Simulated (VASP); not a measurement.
# CaMg (P-6m2) in VASP: a series of runs

Runs on CaMg. Level: r2SCAN. Tasks: single point.

Program: VASP 6.6.1. These are calculated values, not measurements. Logs are shortened: lines on timing, memory, paths and dates and some standing lists are left out, and cuts for length are marked.

## (1) The cell of the first run

The structure is hexagonal, space group P-6m2 (No. 187). The conventional cell has a = 3.736 Å, b = 3.736 Å, c = 17.003 Å, α = 90.00°, β = 90.00°, γ = 120.00°. Ca (site symmetry -6m2) has 12 Ca at 3.74 to 3.94 Å within 4.9 Å. Within 4.6 Å of Ca (site symmetry 3m) lie 3 Mg at 3.52 Å and 9 Ca at 3.74 to 3.94 Å. Within 4.3 Å of Mg (site symmetry 3m) lie 9 Mg at 3.24 to 3.74 Å and 3 Ca at 3.52 Å. Mg (site symmetry -6m2) has 12 Mg at 3.24 to 3.74 Å within 4.3 Å.

## (2) Single point, r2SCAN

The input, POSCAR:

```
CaMg
1.0
    3.7359229725      0.0000000000      0.0000000000
   -1.8679619928      3.2354039901      0.0000000000
    0.0000000000      0.0000000000     17.0025513513
Ca Mg
3 3
Direct
    0.0000000000      0.0000000000      0.0000000000
    0.6666666667      0.3333333333      0.8057740000
    0.6666666667      0.3333333333      0.1942260000
    0.0000000000      0.0000000000      0.6423770000
    0.6666666667      0.3333333333      0.5000000000
    0.0000000000      0.0000000000      0.3576230000
```

The input, INCAR.step1:

```
PREC = Accurate ; ENCUT = 520
ISMEAR = -1 ; SIGMA = 0.1
LREAL = F ; LASPH = T
NELM = 60 ; NBANDS = 27
GGA = PE ; ALGO = Normal
EDIFF = 1E-4 ; LWAVE = T
LCHARG = F
```

The input, INCAR.step2:

```
PREC = Accurate ; ENCUT = 520
EDIFF = 1E-6 ; ISMEAR = -1
SIGMA = 0.1 ; LREAL = F
LASPH = T ; NELM = 60
ALGO = Normal ; ISIF = 2
LWAVE = F ; LCHARG = F
METAGGA = R2SCAN ; LMIXTAU = T
NBANDS = 27 ; ISTART = 1
```

The input, KPOINTS:

```
Automatic mesh
0
Gamma
  7 7 2
```

Potentials or basis: VASP PAW PBE potentials, release 64 (Ca_sv, Mg).

Run with:

```
$ cat potpaw_PBE.64/Ca_sv/POTCAR potpaw_PBE.64/Mg/POTCAR > POTCAR
$ cp INCAR.step1 INCAR
$ mpirun -np 1 vasp_std > vasp.out
$ cp INCAR.step2 INCAR
$ mpirun -np 1 vasp_std > vasp.out
```

OUTCAR:

```text
PREC = Accurate
   ENCUT = 520
   EDIFF = 1E-6
   ISMEAR = -1
   LREAL = F
   LASPH = T
   NELM = 60
   ISIF = 2
   METAGGA = R2SCAN
   ISTART = 1

 ion  position               nearest neighbor table
   1  0.000  0.000  0.000-
   2  0.667  0.333  0.806-
   3  0.667  0.333  0.194-
   4  0.000  0.000  0.642-   5 3.24   5 3.24   5 3.24
   5  0.667  0.333  0.500-   4 3.24   6 3.24   4 3.24   6 3.24   4 3.24   6 3.24
   6  0.000  0.000  0.358-   5 3.24   5 3.24   5 3.24

  LATTYP: Found a hexagonal cell.
 ALAT       =     3.7359229725
 C/A-ratio  =     4.5510979419

  Lattice vectors:

 A1 = (   3.7359229725,   0.0000000000,   0.0000000000)
 A2 = (  -1.8679619928,   3.2354039901,   0.0000000000)
 A3 = (   0.0000000000,   0.0000000000,  17.0025513513)

Analysis of symmetry for initial positions (statically):
=====================================================================
 Subroutine PRICEL returns:
 Original cell was already a primitive cell.

 Routine SETGRP: Setting up the symmetry group for a
 hexagonal supercell.

 Subroutine GETGRP returns: Found 12 space group operations
 (whereof 12 operations were pure point group operations)
 out of a pool of 24 trial point group operations.

The static configuration has the point symmetry D_3h.

Analysis of symmetry for dynamics (positions and initial velocities):
=====================================================================
 Subroutine PRICEL returns:
 Original cell was already a primitive cell.

 Routine SETGRP: Setting up the symmetry group for a
 hexagonal supercell.

 Subroutine GETGRP returns: Found 12 space group operations
 (whereof 12 operations were pure point group operations)
 out of a pool of 24 trial point group operations.

The dynamic configuration has the point symmetry D_3h.

 Subroutine INISYM returns: Found 12 space group operations
 (whereof 12 operations are pure point group operations),
 and found     1 'primitive' translations

----------------------------------------------------------------------------------------

                                     Primitive cell

  volume of cell :     205.5136

  direct lattice vectors                    reciprocal lattice vectors
     3.735922973  0.000000000  0.000000000     0.267671472  0.154540248  0.000000000
    -1.867961993  3.235403990  0.000000000     0.000000000  0.309080413  0.000000000
     0.000000000  0.000000000 17.002551351     0.000000000  0.000000000  0.058814703

  length of vectors
     3.735922973  3.735923043 17.002551351     0.309080418  0.309080413  0.058814703

  position of ions in fractional coordinates (direct lattice)
     0.000000000  0.000000000  0.000000000
     0.666666667  0.333333333  0.805774000
     0.666666667  0.333333333  0.194226000
     0.000000000  0.000000000  0.642377000
     0.666666667  0.333333333  0.500000000
     0.000000000  0.000000000  0.357623000

  ion indices of the primitive-cell ions
   primitive index   ion index
                 1           1
                 2           2
                 3           3
                 4           4
                 5           5
                 6           6

----------------------------------------------------------------------------------------

 KPOINTS: Automatic mesh

Automatic generation of k-mesh.
 Grid dimensions read from file:
 generate k-points for:    7    7    2

 Generating k-lattice:

  Cartesian coordinates                     Fractional coordinates (reciprocal lattice)
     0.038238782  0.022077178  0.000000000     0.142857143  0.000000000  0.000000000
     0.000000000  0.044154345  0.000000000     0.000000000  0.142857143  0.000000000
     0.000000000  0.000000000  0.029407351     0.000000000  0.000000000  0.500000000

  Length of vectors
     0.044154345  0.044154345  0.029407351

  Shift w.r.t. Gamma in fractional coordinates (k-lattice)
     0.000000000  0.000000000  0.000000000

 Subroutine IBZKPT returns following result:
 ===========================================

 Found     16 irreducible k-points:

 Following reciprocal coordinates:
            Coordinates               Weight
  0.000000  0.000000  0.000000      1.000000
  0.142857 -0.000000  0.000000      6.000000
  0.285714 -0.000000  0.000000      6.000000
  0.428571 -0.000000  0.000000      6.000000
  0.142857  0.142857  0.000000      6.000000
  0.285714  0.142857  0.000000     12.000000
[... 8 lines left out ...]
  0.428571  0.142857  0.500000      6.000000
  0.285714  0.285714  0.500000      6.000000
   k-points           NKPTS =     16   k-points in BZ     NKDIM =     16   number of bands    NBANDS=     27
   number of dos      NEDOS =    301   number of ions     NIONS =      6
   total plane-waves  NPLWV =  98784
   dimension x,y,z NGX =    28 NGY =   28 NGZ =  126
   dimension x,y,z NGXF=    56 NGYF=   56 NGZF=  252
   ions per type =               3   3
   NGX,Y,Z   is equivalent  to a cutoff of  12.46, 12.46, 12.32 a.u.
   NGXF,Y,Z  is equivalent  to a cutoff of  24.92, 24.92, 24.64 a.u.
 SYSTEM =  unknown system
   PREC   = accura    normal or accurate (medium, high low for compatibility)
   ISTART =      1    job   : 0-new  1-cont  2-samecut
   ICHARG =      0    charge: 1-file 2-atom 10-const
   ISPIN  =      1    spin polarized calculation?
   LNONCOLLINEAR =      F non collinear calculations
   LSORBIT =      F    spin-orbit coupling
   LASPH  =      T    aspherical Exc in radial PAW
   ENCUT  =  520.0 eV  38.22 Ry    6.18 a.u.   6.95  6.95 31.61*2*pi/ulx,y,z
   NELM   =     60;   NELMIN=  2; NELMDL=  0     # of ELM steps
   EDIFF  = 0.1E-05   stopping-criterion for ELM
   LREAL  =      F    real-space projection
   EDIFFG = 0.1E-04   stopping-criterion for IOM
   NSW    =      0    number of steps for IOM
   IBRION =     -1    ionic relax: 0-MD 1-quasi-New 2-CG
   NFREE  =      0    steps in history (QN), initial steepest desc. (CG)
   ISIF   =      2    stress and relaxation
   ISYM   =      2    0-nonsym 1-usesym 2-fastsym
   POTIM  = 0.5000    time-step for ionic-motion
   TEBEG  =    0.0;   TEEND  =   0.0 temperature during run
   PSTRESS=    0.0 pullay stress
   NELECT =      36.0000    total number of electrons
   NUPDOWN=      -1.0000    fix difference up-down
   EMIN   =  10.00;   EMAX   =-10.00  energy-range for DOS
   EFERMI =   0.00;   METHOD = LEGACY
   ISMEAR =    -1;   SIGMA  =   0.10  broadening in eV -4-tet -1-fermi 0-gaus
   EFERMI_NEDOS =   21; number of points for ismear=-14 and -15
   IALGO  =     38    algorithm
   IMIX   =      4    mixing-type and parameters
     AMIX     =   0.40;   BMIX     =  1.00
     AMIX_MAG =   1.60;   BMIX_MAG =  1.00
  volume/ion in A,a.u.               =      34.25       231.15
  Fermi-wavevector in a.u.,A,eV,Ry     =   0.916000  1.730989 11.416051  0.839056
  Thomas-Fermi vector in A             =   2.040806
   LORBIT       =      0    0 simple, 1 ext, 2 COOP (PROOUT), +10 PAW based schemes
   METAGGA = R2SCAN    functional components
   LHFCALC =     F    Hartree Fock is set to
   AEXX    =    0.0000 exact exchange contribution
   IVDW    =     0    specifies the selected vdW correction
   LEPSILON=     F    determine dielectric tensor
   LRPA    =     F    only Hartree local field effects (RPA)
 non-spin polarized calculation
  energy-cutoff  :      520.00
  volume of cell :      205.51
 maximum number of plane-waves:      5558
 NGX is ok and might be reduce to    28
   NGX = 13   NGY = 13   NGZ = 63

 number of electron      36.0000001 magnetization

 Free energy of the ion-electron system (eV)
  ---------------------------------------------------
  ext. energy  EPLUGINS =         0.00000000
  ---------------------------------------------------
  free energy    TOTEN  =       -32.88031190 eV

  energy without entropy =      -32.70871554  energy(sigma->0) =      -32.79451372

 E-fermi :   1.9184     XC(G=0):  -8.3809

 val. band max:        1.9044457744   @ k =   0.4286   0.1429   0.0000
 cond. band min:       1.9459114413   @ k =   0.2857   0.2857   0.0000
 fundamental gap:      0.0414656669
 Fermi energy:         1.9183906254

 k-point     1 :       0.0000    0.0000    0.0000
  band No.  band energies     occupation
      1     -41.7183      2.00000
      2     -41.6294      2.00000
      3     -41.6291      2.00000
      4     -21.8349      2.00000
      5     -21.7549      2.00000
      6     -21.7548      2.00000
[... 19 lines left out ...]
     26       4.9657      0.00000
     27       4.9657      0.00000

 k-point     2 :       0.1429   -0.0000    0.0000
  band No.  band energies     occupation
      1     -41.7149      2.00000
      2     -41.6260      2.00000
      3     -41.6258      2.00000
      4     -21.8273      2.00000
      5     -21.7907      2.00000
      6     -21.7628      2.00000
[... 19 lines left out ...]
     26       5.0836      0.00000
     27       5.2223      0.00000

 k-point     3 :       0.2857   -0.0000    0.0000
  band No.  band energies     occupation
      1     -41.7074      2.00000
      2     -41.6186      2.00000
      3     -41.6185      2.00000
      4     -21.8663      2.00000
      5     -21.8157      2.00000
      6     -21.7805      2.00000
[... 19 lines left out ...]
     26       4.4787      0.00000
     27       5.2340      0.00000

 k-point     4 :       0.4286   -0.0000    0.0000
  band No.  band energies     occupation
      1     -41.7014      2.00000
      2     -41.6126      2.00000
      3     -41.6126      2.00000
      4     -21.9256      2.00000
      5     -21.8464      2.00000
      6     -21.8355      2.00000
[... 19 lines left out ...]
     26       3.9190      0.00000
     27       5.0107      0.00000

 k-point     5 :       0.1429    0.1429    0.0000
  band No.  band energies     occupation
      1     -41.7095      2.00000
      2     -41.6207      2.00000
      3     -41.6205      2.00000
      4     -21.8406      2.00000
      5     -21.8164      2.00000
      6     -21.7814      2.00000
[... 19 lines left out ...]
     26       5.1434      0.00000
     27       5.1922      0.00000

 k-point     6 :       0.2857    0.1429    0.0000
  band No.  band energies     occupation
      1     -41.7027      2.00000
      2     -41.6140      2.00000
      3     -41.6139      2.00000
      4     -21.8980      2.00000
      5     -21.8242      2.00000
      6     -21.8125      2.00000
[... 204 lines left out ...]
      1     -41.7095      2.00000
      2     -41.6207      2.00000
      3     -41.6205      2.00000
      4     -21.8406      2.00000
      5     -21.8164      2.00000
      6     -21.7814      2.00000
[... 19 lines left out ...]
     26       5.0887      0.00000
     27       5.2695      0.00000

 k-point    14 :       0.2857    0.1429    0.5000
  band No.  band energies     occupation
      1     -41.7027      2.00000
      2     -41.6139      2.00000
      3     -41.6139      2.00000
      4     -21.8980      2.00000
      5     -21.8242      2.00000
      6     -21.8125      2.00000
[... 19 lines left out ...]
     26       4.1918      0.00000
     27       4.4389      0.00000

 k-point    15 :       0.4286    0.1429    0.5000
  band No.  band energies     occupation
      1     -41.6997      2.00000
      2     -41.6110      2.00000
      3     -41.6109      2.00000
      4     -21.9230      2.00000
      5     -21.8432      2.00000
      6     -21.8337      2.00000
[... 19 lines left out ...]
     26       3.7131      0.00000
     27       4.1811      0.00000

 k-point    16 :       0.2857    0.2857    0.5000
  band No.  band energies     occupation
      1     -41.6989      2.00000
      2     -41.6102      2.00000
      3     -41.6102      2.00000
      4     -21.8989      2.00000
      5     -21.8532      2.00000
      6     -21.8222      2.00000
[... 19 lines left out ...]
     26       3.6375      0.00000
     27       3.8143      0.00000

------------------------ aborting loop because EDIFF is reached ----------------------------------------

  FORCE on cell =-STRESS in cart. coord.  units (eV):
  Direction    XX          YY          ZZ          XY          YZ          ZX
  --------------------------------------------------------------------------------------
  -------------------------------------------------------------------------------------
  Total       -0.9341631     -0.9341630     -1.1050619      0.0000001      0.0000000      0.0000000
  in kB       -7.2827058     -7.2827049     -8.6150275      0.0000011      0.0000000      0.0000000
  external PRESSURE =      -7.7268128 kB  Pullay stress =       0.0000000 kB

 VOLUME and BASIS-vectors are now :
 -----------------------------------------------------------------------------
  energy-cutoff  :      520.00
  volume of cell :      205.51
      direct lattice vectors                 reciprocal lattice vectors
     3.735922973  0.000000000  0.000000000     0.267671472  0.154540248  0.000000000
    -1.867961993  3.235403990  0.000000000     0.000000000  0.309080413  0.000000000
     0.000000000  0.000000000 17.002551351     0.000000000  0.000000000  0.058814703

 POSITION                                       TOTAL-FORCE (eV/Angst)
 -----------------------------------------------------------------------------------
      0.00000      0.00000      0.00000        -0.000000     -0.000000     -0.000000
      1.86796      1.07847     13.70021         0.000000      0.000000     -0.020219
      1.86796      1.07847      3.30234         0.000000     -0.000000      0.020219
      0.00000      0.00000     10.92205        -0.000000      0.000000     -0.049016
      1.86796      1.07847      8.50128        -0.000000      0.000000     -0.000000
      0.00000      0.00000      6.08050        -0.000000      0.000000      0.049016
 -----------------------------------------------------------------------------------
    total drift:                                0.000002     -0.000001      0.000000

  FREE ENERGIE OF THE ION-ELECTRON SYSTEM (eV)
  ---------------------------------------------------
  free  energy   TOTEN  =       -32.8803119025 eV

  energy  without entropy=      -32.7087155422  energy(sigma->0) =      -32.79451372
```

It took 4 min on 1 thread of Intel Xeon 6975P-C (Granite Rapids), shared host; peak memory 0.38 GiB.

What came out:

- Free energy: -32.8803 eV
- Pressure: -0.8 GPa
- Largest force: 0.049 eV/Å
- Band gap on the k mesh: zero (bands 18 and 19 overlap by 0.68 eV)

Forces on the atoms (eV/Å):
```
Ca   0.000  0.000  0.000
Ca   0.000  0.000 -0.020
Ca   0.000  0.000  0.020
Mg   0.000  0.000 -0.049
Mg   0.000  0.000  0.000
Mg   0.000  0.000  0.049
```

Levels at points of the mesh, in eV from the Fermi level:
| k point | band 16 | band 17 | band 18 | band 19 | band 20 | band 21 |
| --- | --- | --- | --- | --- | --- | --- |
| (0.00, 0.00, 0.00) | -2.92 | -2.81 | -0.65 | -0.37 | 1.43 | 1.91 |
| (0.00, 0.00, 0.50) | -3.71 | -1.83 | -1.64 | 0.49 | 0.86 | 2.13 |

Caveat: the PAW data sets were made with another functional, which shifts forces and pressure a little.

[end of part 1 of 2]
